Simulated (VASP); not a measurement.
# EuIn (P4/mmm) in VASP: single point with LDA

Aim: the single point of EuIn with LDA.

Everything below comes from runs of VASP 6.6.1. Logs are shortened: lines on timing, memory, paths and dates and some standing lists are left out, and cuts for length are marked.

### Step 1. The cell of the first run

The structure is tetragonal, space group P4/mmm (No. 123). The conventional cell has a = 3.795 Å, b = 3.795 Å, c = 4.301 Å, α = 90.00°, β = 90.00°, γ = 90.00°. Eu (site symmetry 4/mmm) has 8 In at 3.44 Å and 6 Eu at 3.79 to 4.30 Å within 4.5 Å. In (site symmetry 4/mmm) has 8 Eu at 3.44 Å and 6 In at 3.79 to 4.30 Å within 4.5 Å.

### Step 2. Single point, LDA, collinear spin, antiferromagnetic start

INCAR

```
SYSTEM = EuIn
ALGO = Normal ; EDIFF = 1E-6
ENCUT = 520 ; GGA = CA
ISIF = 2 ; ISMEAR = -1
ISPIN = 2 ; LASPH = .TRUE.
LCHARG = .FALSE. ; LMAXMIX = 6
LORBIT = 11 ; LREAL = .FALSE.
LWAVE = .FALSE. ; MAGMOM = 6.8 -6.8 0 0
NBANDS = 42 ; NELM = 150
PREC = Accurate ; SIGMA = 0.025
```

KPOINTS

```
k-points
0
G
  5 7 5
  0 0 0
```

POSCAR

```
EuIn
1.0
    0.0000000000      3.7945640000      4.3007420000
    3.7945640000      0.0000000000      0.0000000000
    0.0000000000      3.7945640000     -4.3007420000
Eu In
2 2
Direct
    0.0000000000      0.0000000000      0.0000000000
    0.5000000000      0.0000000000      0.5000000000
    0.5000000000      0.5000000000      0.0000000000
    0.0000000000      0.5000000000      0.5000000000
```

Potentials or basis: VASP PAW PBE potentials, release 64 (Eu, In_d).

Run with:

```
$ cat potpaw_PBE.64/Eu/POTCAR potpaw_PBE.64/In_d/POTCAR > POTCAR
$ mpirun -np 1 vasp_std > vasp.out
```

OUTCAR:

```text
SYSTEM = EuIn
   EDIFF = 1E-6
   ENCUT = 520
   GGA = CA
   ISIF = 2
   ISMEAR = -1
   ISPIN = 2
   LASPH = .TRUE.
   LORBIT = 11
   LREAL = .FALSE.
   NELM = 150
   PREC = Accurate

 ion  position               nearest neighbor table
   1  0.000  0.000  0.000-   3 3.44   4 3.44   4 3.44   3 3.44   4 3.44   4 3.44   3 3.44   3 3.44

   2  0.500  0.000  0.500-   3 3.44   4 3.44   3 3.44   3 3.44   4 3.44   3 3.44   4 3.44   4 3.44

   3  0.500  0.500  0.000-   1 3.44   2 3.44   2 3.44   1 3.44   2 3.44   2 3.44   1 3.44   1 3.44
                             4 3.79   4 3.79
   4  0.000  0.500  0.500-   1 3.44   2 3.44   1 3.44   1 3.44   2 3.44   1 3.44   2 3.44   2 3.44
                             3 3.79   3 3.79

  LATTYP: Found a base centered orthorhombic cell.
 ALAT       =     7.5891280000
 B/A-ratio  =     1.1333955627
 C/A-ratio  =     0.5000000000

  Lattice vectors:

 A1 = (   0.0000000000,   3.7945640000,  -4.3007420000)
 A2 = (   0.0000000000,   3.7945640000,   4.3007420000)
 A3 = (   3.7945640000,   0.0000000000,   0.0000000000)

Analysis of symmetry for initial positions (statically):
=====================================================================
 Subroutine PRICEL returns following result:

  LATTYP: Found a simple tetragonal cell.
 ALAT       =     3.7945640000
 C/A-ratio  =     1.1333955627
[... 12 lines left out ...]
 Subroutine GETGRP returns: Found  8 space group operations
 (whereof  8 operations were pure point group operations)
 out of a pool of  8 trial point group operations.

The static configuration has the point symmetry D_2h.

Analysis of symmetry for dynamics (positions and initial velocities):
=====================================================================
 Subroutine PRICEL returns following result:

  LATTYP: Found a simple tetragonal cell.
 ALAT       =     3.7945640000
 C/A-ratio  =     1.1333955627
[... 12 lines left out ...]
 Subroutine GETGRP returns: Found  8 space group operations
 (whereof  8 operations were pure point group operations)
 out of a pool of  8 trial point group operations.

The dynamic configuration has the point symmetry D_2h.

Analysis of structural, dynamic, and magnetic symmetry:
=====================================================================
 Subroutine PRICEL returns following result:

  LATTYP: Found a simple tetragonal cell.
 ALAT       =     3.7945640000
 C/A-ratio  =     1.1333955627
[... 12 lines left out ...]
 Subroutine GETGRP returns: Found  8 space group operations
 (whereof  8 operations were pure point group operations)
 out of a pool of  8 trial point group operations.

The overall configuration has the point symmetry D_2h.

[... 124 lines left out ...]
   LHFCALC =     F    Hartree Fock is set to
   AEXX    =    0.0000 exact exchange contribution
   IVDW    =     0    specifies the selected vdW correction
   LEPSILON=     F    determine dielectric tensor
   LRPA    =     F    only Hartree local field effects (RPA)
 spin polarized calculation
  energy-cutoff  :      520.00
  volume of cell :      123.85
 maximum number of plane-waves:      3357
 NGX is ok and might be reduce to    48
   NGX = 21   NGY = 15   NGZ = 21

 number of electron      60.0000000 magnetization       0.0000000

 number of electron      60.0000015 magnetization      -0.0000000

 Free energy of the ion-electron system (eV)
  ---------------------------------------------------
  ext. energy  EPLUGINS =         0.00000000
  ---------------------------------------------------
  free energy    TOTEN  =       -31.31341883 eV

  energy without entropy =      -31.30204330  energy(sigma->0) =      -31.30773107

 E-fermi :   4.2549     XC(G=0): -10.1068

 val. band max:        4.2478900692   @ k =   0.0000   0.0000   0.0000
 cond. band min:       4.2607759869   @ k =   0.4000   0.2857   0.4000
 fundamental gap:      0.0128859178
 Fermi energy:         4.2548726444

 spin component 1

 k-point     1 :       0.0000    0.0000    0.0000
  band No.  band energies     occupation
      1     -36.9094      1.00000
      2     -34.1180      1.00000
      3     -15.8658      1.00000
      4     -15.8232      1.00000
      5     -15.6771      1.00000
      6     -13.7745      1.00000
[... 1069 lines left out ...]
     41       8.2493      0.00000
     42       8.3590      0.00000

 [... further k-points ...]

 spin component 2

 k-point     1 :       0.0000    0.0000    0.0000
  band No.  band energies     occupation
      1     -36.9094      1.00000
      2     -34.1180      1.00000
      3     -15.8658      1.00000
      4     -15.8232      1.00000
      5     -15.6771      1.00000
      6     -13.7745      1.00000
[... 1069 lines left out ...]
     41       8.2303      0.00000
     42       8.3378      0.00000

 [... further k-points ...]
[... 5 lines left out ...]
  --------------------------------------------------------------------------------------
  -------------------------------------------------------------------------------------
  Total       -3.1153676     -3.1899613     -4.1953637      0.0000000      0.0000000      0.0000000
  in kB      -40.3016413    -41.2666144    -54.2729022      0.0000000      0.0000000      0.0000000
  external PRESSURE =     -45.2803860 kB  Pullay stress =       0.0000000 kB

 VOLUME and BASIS-vectors are now :
 -----------------------------------------------------------------------------
  energy-cutoff  :      520.00
  volume of cell :      123.85
      direct lattice vectors                 reciprocal lattice vectors
     0.000000000  3.794564000  4.300742000     0.000000000  0.131767444  0.116259008
     3.794564000  0.000000000  0.000000000     0.263534888  0.000000000  0.000000000
     0.000000000  3.794564000 -4.300742000     0.000000000  0.131767444 -0.116259008

 POSITION                                       TOTAL-FORCE (eV/Angst)
 -----------------------------------------------------------------------------------
      0.00000      0.00000      0.00000         0.000000      0.000000     -0.000000
      0.00000      3.79456      0.00000         0.000000     -0.000000     -0.000000
      1.89728      1.89728      2.15037         0.000000      0.000000      0.000000
      1.89728      1.89728     -2.15037         0.000000      0.000000      0.000000
 -----------------------------------------------------------------------------------
    total drift:                               -0.000000     -0.000000      0.000000

  FREE ENERGIE OF THE ION-ELECTRON SYSTEM (eV)
  ---------------------------------------------------
  free  energy   TOTEN  =       -31.3134188327 eV

  energy  without entropy=      -31.3020433020  energy(sigma->0) =      -31.30773107

 total charge

# of ion       s       p       d       f       tot
--------------------------------------------------
    1        2.048   5.678   0.329   6.614  14.670
    2        2.048   5.678   0.329   6.614  14.670
    3        0.955   0.648   9.824   0.000  11.427
    4        0.955   0.648   9.824   0.000  11.427
--------------------------------------------------
tot          6.007  12.653  20.305  13.229  52.193

 magnetization (x)

# of ion       s       p       d       f       tot
--------------------------------------------------
    1       -0.003  -0.082   0.085   6.597   6.597
    2        0.003   0.082  -0.085  -6.597  -6.597
    3        0.000   0.000   0.000   0.000   0.000
    4        0.000   0.000   0.000   0.000   0.000
--------------------------------------------------
tot          0.000   0.000   0.000  -0.000  -0.000
```

OSZICAR:

```text
N       E                     dE             d eps       ncg     rms          rms(c)
DAV:   1     0.542421675368E+03    0.54242E+03   -0.23125E+04  8256   0.578E+03
DAV:   2     0.130643432623E+03   -0.41178E+03   -0.35949E+03  7666   0.513E+02
DAV:   3    -0.652429669730E+01   -0.13717E+03   -0.13292E+03  8550   0.261E+02
[... 12 lines left out ...]
DAV:  16    -0.313133749916E+02   -0.72942E-04   -0.75064E-04 11896   0.213E-01    0.145E-01
DAV:  17    -0.313134037104E+02   -0.28719E-04   -0.34285E-04 10840   0.925E-02    0.633E-02
DAV:  18    -0.313134129207E+02   -0.92103E-05   -0.11671E-04 10288   0.588E-02    0.370E-02
DAV:  19    -0.313134157139E+02   -0.27931E-05   -0.60447E-05  9848   0.898E-02    0.254E-02
DAV:  20    -0.313134182874E+02   -0.25735E-05   -0.27777E-05  9688   0.268E-02    0.183E-02
DAV:  21    -0.313134188327E+02   -0.54536E-06   -0.99816E-06  8568   0.257E-02
   1 F= -.31313419E+02 E0= -.31307731E+02  d E =-.113755E-01  mag=     0.0000
```

Run time: 12 min. Hardware: 1 thread of Intel Xeon 8259CL, shared host; peak memory 0.38 GiB.

Results:

```
Free energy                                           : -31.3134 eV
Pressure                                              : -4.5 GPa
Band gap on the k mesh                                : zero (filled and empty bands overlap)
Net moment                                            : 0.00 μB per cell
Site moments                                          : Eu +6.60, -6.60; In +0.00 μB
Valence electrons inside the program's atomic spheres : Eu 14.67; In 11.43
```

Stress tensor (GPa, compression positive):
```
-4.03  0.00  0.00
 0.00 -4.13  0.00
 0.00  0.00 -5.43
```

Caveat: the cell stands under tension; the antiferromagnetic order is the one typed at the start, and another may lie lower; the PAW data sets were made with another functional, which shifts forces and pressure a little; spin-orbit coupling is left out, which moves the levels of the heavy elements; semilocal functionals describe open f shells poorly, which spoils levels, moments and volumes. The state reached can hang on the start; a lower one may exist.
